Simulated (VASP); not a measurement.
# Ca5La5Si20C (a cell with a defect) in VASP: single point with PBEsol

Aim: the single point of Ca5La5Si20C (a cell with a defect) with PBEsol.

Everything below comes from runs of VASP 6.6.1. Logs are shortened: lines on timing, memory, paths and dates and some standing lists are left out, and cuts for length are marked.

## Step 1: The cell of the first run

The cell holds a defect, 31 atoms: a = 9.548 Å, b = 9.548 Å, c = 9.548 Å, α = 90.83°, β = 119.52°, γ = 119.52°.

## Step 2: Single point, PBEsol

INCAR reads:

```
SYSTEM = Ca5La5Si20C
PREC = Accurate
ENCUT = 520
EDIFF = 1E-6
ISMEAR = 0
SIGMA = 0.05
LREAL = Auto
LASPH = .TRUE.
NELM = 60
ALGO = Normal
ISIF = 2
LWAVE = .FALSE.
LCHARG = .FALSE.
GGA = PS
NBANDS = 116
```

KPOINTS reads:

```
regular mesh
0
G
  3 3 3
  0 0 0
```

POSCAR reads:

```
Ca5La5Si20C
1.0
   -2.1503452010      6.4510356029      6.7021260920
    6.4510356029      2.1503452010     -6.7021260920
   -6.4510356029     -2.1503452010     -6.7021260920
Ca La Si C
5 5 20 1
Direct
    0.3075703780      0.4577652908      0.3543731204
    0.8999428883      0.8457276911      0.5456706249
    0.0964008186      0.6497134255      0.9507119633
    0.7036662799      0.0542688321      0.1532870932
    0.4925021718      0.2467989230      0.7501875911
    0.5998841226      0.4003411303      0.2010939547
    0.2000778601      0.8011304221      0.4003154943
    0.4000123112      0.6023163339      0.8022573282
    0.0069817515     -0.0063454971      0.0146701672
    0.7930793261      0.2077313412      0.5866616377
    0.6904765241      0.6306447806      0.7342243629
    0.3086087734      0.0423188108      0.9394948730
    0.4915562457      0.8310276927      0.3336955989
    0.1096688684      0.2437283207      0.5401366329
    0.8999854003      0.4346114325      0.1347071707
    0.6466025245      0.8476365962      0.6324030654
    0.1533624416      0.1857070657      0.8009192114
    0.4001103088      0.0158869897      0.2157074962
    0.0108795188      0.4248321013      0.4171172471
    0.7889455794      0.6060363074      0.0138871025
    0.6990019525      0.4702902010      0.5634352614
    0.3005126723      0.8655228039      0.7670827691
    0.4992439683      0.6664760340      0.1648349007
    0.1009815791      0.0642896494      0.3712580138
    0.8999095374      0.2631656060      0.9631626088
    0.4000378424      0.1881143160      0.3881140723
    1.0000366169      0.5876799116      0.5864200393
    0.2068682646      0.3942377127      0.9913885023
    0.7998493126      0.7862730129      0.1875118725
    0.5927342909      0.9844860577      0.7871065290
    0.8999980304      0.0320381625      0.7320706825
```

Potentials or basis: VASP PAW PBE potentials, release 64 (Ca_sv, La, Si, C).

The run is started by

```sh
> cat potpaw_PBE.64/Ca_sv/POTCAR potpaw_PBE.64/La/POTCAR potpaw_PBE.64/Si/POTCAR potpaw_PBE.64/C/POTCAR > POTCAR
> mpirun -np 1 vasp_std > vasp.out
```

OUTCAR:

```text
SYSTEM = Ca5La5Si20C
   PREC = Accurate
   ENCUT = 520
   EDIFF = 1E-6
   ISMEAR = 0
   LREAL = Auto
   LASPH = .TRUE.
   NELM = 60
   ISIF = 2
   GGA = PS

 ion  position               nearest neighbor table
   1  0.308  0.458  0.354-  19 3.05  28 3.06  26 3.08
   2  0.900  0.846  0.546-  31 2.50  17 2.92  16 2.92  27 3.02  29 3.02
   3  0.096  0.650  0.951-  28 3.06  27 3.09  18 3.09  20 3.11
   4  0.704  0.054  0.153-  30 3.06  29 3.09  18 3.09  19 3.11
   5  0.493  0.247  0.750-  20 3.05  30 3.06  26 3.08
   6  0.600  0.400  0.201-  12 3.03  21 3.06  15 3.10  23 3.10  20 3.18  28 3.24  18 3.24  27 3.25
                            29 3.25  26 3.25  19 3.29
   7  0.200  0.801  0.400-  13 3.03  24 3.06  15 3.10  22 3.10  19 3.18  30 3.23  18 3.24  29 3.25
                            27 3.25  26 3.25  20 3.29
   8  0.400  0.602  0.802-  11 3.04  14 3.04  23 3.06  22 3.06  20 3.22  19 3.22  30 3.22  28 3.22
                            29 3.25  27 3.25
   9  0.007  0.994  0.015-  31 2.48  24 3.03  11 3.12  12 3.12  16 3.14  17 3.14  18 3.15  26 3.16
                            29 3.16  25 3.17  20 3.23  30 3.40  28 3.40
  10  0.793  0.208  0.587-  31 2.48  21 3.03  13 3.12  14 3.12  17 3.14  16 3.14  18 3.15  26 3.16
                            27 3.16  25 3.17  19 3.23  28 3.40  30 3.40
  11  0.690  0.631  0.734-  21 2.28  20 2.41  16 2.43   8 3.04   9 3.12
  12  0.309  0.042  0.939-  22 2.29  18 2.40  17 2.44   6 3.03   9 3.12
  13  0.492  0.831  0.334-  23 2.29  18 2.40  16 2.44   7 3.03  10 3.12
  14  0.110  0.244  0.540-  24 2.28  19 2.42  17 2.43   8 3.04  10 3.12
  15  0.900  0.435  0.135-  25 2.30  19 2.39  20 2.39   7 3.10   6 3.10
  16  0.647  0.848  0.632-  31 1.83  30 2.35  11 2.43  13 2.44   2 2.92   9 3.14  10 3.14
  17  0.153  0.186  0.801-  31 1.83  28 2.35  14 2.43  12 2.44   2 2.92  10 3.14   9 3.14
  18  0.400  0.016  0.216-  26 2.31  12 2.40  13 2.40   4 3.09   3 3.09  10 3.15   9 3.15   6 3.24
                             7 3.24
  19  0.011  0.425  0.417-  27 2.30  15 2.39  14 2.42   1 3.05   4 3.11   7 3.18   8 3.22  10 3.23
                             6 3.29
  20  0.789  0.606  0.014-  29 2.30  15 2.39  11 2.41   5 3.05   3 3.11   6 3.18   8 3.22   9 3.23
                             7 3.29
  21  0.699  0.470  0.563-  11 2.28  27 2.40  26 2.41  10 3.03   6 3.06
  22  0.301  0.866  0.767-  12 2.29  30 2.34  27 2.39   8 3.06   7 3.10
  23  0.499  0.666  0.165-  13 2.29  28 2.34  29 2.40   8 3.06   6 3.10
  24  0.101  0.064  0.371-  14 2.28  29 2.40  26 2.41   9 3.03   7 3.06
  25  0.900  0.263  0.963-  15 2.30  28 2.41  30 2.41  10 3.17   9 3.17
  26  0.400  0.188  0.388-  18 2.31  21 2.41  24 2.41   5 3.08   1 3.08  10 3.16   9 3.16   6 3.25
                             7 3.25
  27  0.000  0.588  0.586-  19 2.30  22 2.39  21 2.40   2 3.02   3 3.09  10 3.16   6 3.25   8 3.25
                             7 3.25
  28  0.207  0.394  0.991-  23 2.34  17 2.35  25 2.41   3 3.06   1 3.06   8 3.22   6 3.24  10 3.40
                             9 3.40
  29  0.800  0.786  0.188-  20 2.30  23 2.40  24 2.40   2 3.02   4 3.09   9 3.16   8 3.25   7 3.25
                             6 3.25
  30  0.593  0.984  0.787-  22 2.34  16 2.35  25 2.41   5 3.06   4 3.06   8 3.22   7 3.23   9 3.40
                            10 3.40
  31  0.900  0.032  0.732-  16 1.83  17 1.83   9 2.48  10 2.48   2 2.50

  LATTYP: Found a body centered tetragonal cell.
[... 202 lines left out ...]
     AMIX_MAG =   1.60;   BMIX_MAG =  1.00
  volume/ion in A,a.u.               =      19.99       134.93
  Fermi-wavevector in a.u.,A,eV,Ry     =   1.101901  2.082290 16.519991  1.214185
  Thomas-Fermi vector in A             =   2.238335
   LORBIT       =      0    0 simple, 1 ext, 2 COOP (PROOUT), +10 PAW based schemes
   GGA     = PS    functional components
   LHFCALC =     F    Hartree Fock is set to
   AEXX    =    0.0000 exact exchange contribution
   IVDW    =     0    specifies the selected vdW correction
   LEPSILON=     F    determine dielectric tensor
   LRPA    =     F    only Hartree local field effects (RPA)
 non-spin polarized calculation
 Gauss-broadening in eV      SIGMA  =   0.05
  energy-cutoff  :      520.00
  volume of cell :      619.81
 maximum number of plane-waves:     16707
   NGX = 35   NGY = 35   NGZ = 35

 number of electron     188.9999999 magnetization

 Free energy of the ion-electron system (eV)
  ---------------------------------------------------
  ext. energy  EPLUGINS =         0.00000000
  ---------------------------------------------------
  free energy    TOTEN  =      -177.20469203 eV

  energy without entropy =     -177.18662847  energy(sigma->0) =     -177.19566025

 E-fermi :   7.6487     XC(G=0): -10.3154

 val. band max:        7.6405598713   @ k =   0.3333   0.3333   0.0000
 cond. band min:       7.6574863774   @ k =   0.0000  -0.3333  -0.3333
 fundamental gap:      0.0169265061
 Fermi energy:         7.6487024144

 k-point     1 :       0.0000    0.0000    0.0000
  band No.  band energies     occupation
      1     -33.0232      2.00000
      2     -33.0212      2.00000
      3     -33.0201      2.00000
      4     -33.0197      2.00000
      5     -32.6768      2.00000
      6     -24.7380      2.00000
[... 1515 lines left out ...]
    105       8.9375      0.00000
    106       8.9536      0.00000
 [bands above 106 left out]

------------------------ aborting loop because EDIFF is reached ----------------------------------------

  FORCE on cell =-STRESS in cart. coord.  units (eV):
  Direction    XX          YY          ZZ          XY          YZ          ZX
  --------------------------------------------------------------------------------------
  -------------------------------------------------------------------------------------
  Total        6.2088900     -0.8418719      8.6958714     -0.2613886     -0.0095162      0.0053658
  in kB       16.0496510     -2.1761942     22.4783657     -0.6756756     -0.0245988      0.0138704
  external PRESSURE =      12.1172742 kB  Pullay stress =       0.0000000 kB

 VOLUME and BASIS-vectors are now :
 -----------------------------------------------------------------------------
  energy-cutoff  :      520.00
  volume of cell :      619.81
      direct lattice vectors                 reciprocal lattice vectors
    -2.150345201  6.451035603  6.702126092    -0.046504161  0.139512484  0.000000000
     6.451035603  2.150345201 -6.702126092     0.046504161  0.093008323 -0.074603192
    -6.451035603 -2.150345201 -6.702126092    -0.093008323  0.046504161 -0.074603192

 POSITION                                       TOTAL-FORCE (eV/Angst)
 -----------------------------------------------------------------------------------
      0.00560      2.20648     -3.38168        -0.001726     -0.003188      0.002610
      0.00049      6.45079     -3.29380        -0.000237     -0.000579     -0.001101
     -2.14905     -0.02537    -10.08016         0.000291     -0.002660      0.003673
     -2.15190      4.32645      3.32499         0.000643      0.001375      0.002762
     -4.30643      2.09469     -3.38112         0.004017      0.002409      0.000044
     -0.00461      4.29832     -0.01039        -0.002077      0.004846     -0.002214
[... 23 lines left out ...]
     -0.00128      4.24818     -7.90086        -0.007348      0.010665      0.013493
     -6.45124      4.30061      0.91075         0.004866     -0.003434     -0.020374
 -----------------------------------------------------------------------------------
    total drift:                                0.007755     -0.003886      0.004954

  FREE ENERGIE OF THE ION-ELECTRON SYSTEM (eV)
  ---------------------------------------------------
  free  energy   TOTEN  =      -177.2046920317 eV

  energy  without entropy=     -177.1866284684  energy(sigma->0) =     -177.19566025
```

OSZICAR:

```text
N       E                     dE             d eps       ncg     rms          rms(c)
DAV:   1     0.227594988981E+04    0.22759E+04   -0.68197E+04  3248   0.187E+03
DAV:   2     0.421104039883E+03   -0.18548E+04   -0.17543E+04  3736   0.454E+02
DAV:   3    -0.789508462205E+02   -0.50005E+03   -0.47996E+03  4648   0.235E+02
[... 11 lines left out ...]
DAV:  15    -0.177204645138E+03   -0.12679E-03   -0.96385E-04  6184   0.136E-01    0.182E-02
DAV:  16    -0.177204677346E+03   -0.32208E-04   -0.24834E-04  6104   0.671E-02    0.122E-02
DAV:  17    -0.177204686552E+03   -0.92056E-05   -0.84321E-05  5536   0.403E-02    0.783E-03
DAV:  18    -0.177204691273E+03   -0.47208E-05   -0.38110E-05  5272   0.252E-02    0.211E-03
DAV:  19    -0.177204692032E+03   -0.75889E-06   -0.98344E-06  3152   0.164E-02
   1 F= -.17720469E+03 E0= -.17719566E+03  d E =-.180636E-01
```

stdout:

```text
POSCAR found type information on POSCAR CaLaSiC
 POSCAR found :  4 types and      31 ions
 scaLAPACK will be used
 -----------------------------------------------------------------------------
|                                                                             |
|                                                                             |
|     You enforced a specific xc type in the INCAR file but a different       |
|     I HOPE YOU KNOW WHAT YOU ARE DOING!                                     |
|                                                                             |
 -----------------------------------------------------------------------------

 LDA part: xc-table for (Slater+PW92), standard interpolation
 POSCAR, INCAR and KPOINTS ok, starting setup
 FFT: planning ... GRIDC
 FFT: planning ... GRID_SOFT
 FFT: planning ... GRID
 WAVECAR not read
 entering main loop
```

It took 35 min on 1 thread of Intel Xeon 6975P-C (Granite Rapids), shared host; peak memory 1.2 GiB.

What came out:

| Item | Value |
| --- | --- |
| Free energy | -177.2047 eV |
| Pressure | 1.2 GPa |
| Largest force | 0.024 eV/Å |
| Band gap on the k mesh | zero (an odd number of electrons rules out a gap without spin polarisation) |

Forces in eV/Å, atoms in the order of the input:
```
Ca  -0.002 -0.003  0.003
Ca   0.000 -0.001 -0.001
Ca   0.000 -0.003  0.004
Ca   0.001  0.001  0.003
Ca   0.004  0.002  0.000
La  -0.002  0.005 -0.002
La   0.002 -0.005 -0.006
La   0.000 -0.002  0.006
La   0.003 -0.001 -0.003
La  -0.004 -0.001 -0.004
Si   0.000  0.003 -0.004
Si  -0.005 -0.002 -0.007
Si   0.007 -0.001 -0.011
Si   0.002 -0.003 -0.013
Si   0.003  0.002 -0.004
Si  -0.004 -0.023  0.006
Si   0.007  0.022 -0.001
Si  -0.006 -0.003  0.006
Si  -0.001 -0.002 -0.002
Si   0.000  0.008 -0.002
Si   0.000 -0.004  0.007
Si  -0.005 -0.002  0.003
Si   0.003  0.005  0.007
Si   0.002  0.001  0.008
Si  -0.001 -0.001  0.012
Si   0.002 -0.002  0.002
Si  -0.007 -0.003 -0.002
Si   0.001 -0.001  0.009
Si   0.005  0.003 -0.006
Si  -0.007  0.011  0.013
C    0.005 -0.003 -0.020
```

Stress tensor (GPa, compression positive):
```
 1.60 -0.07  0.00
-0.07 -0.22  0.00
 0.00  0.00  2.25
```

Caveat: the PAW data sets were made with another functional, which shifts forces and pressure a little; spin-orbit coupling is left out, which moves the levels of the heavy elements; an odd number of electrons without spin polarisation forces a metal; a magnetic or distorted state may lie lower.
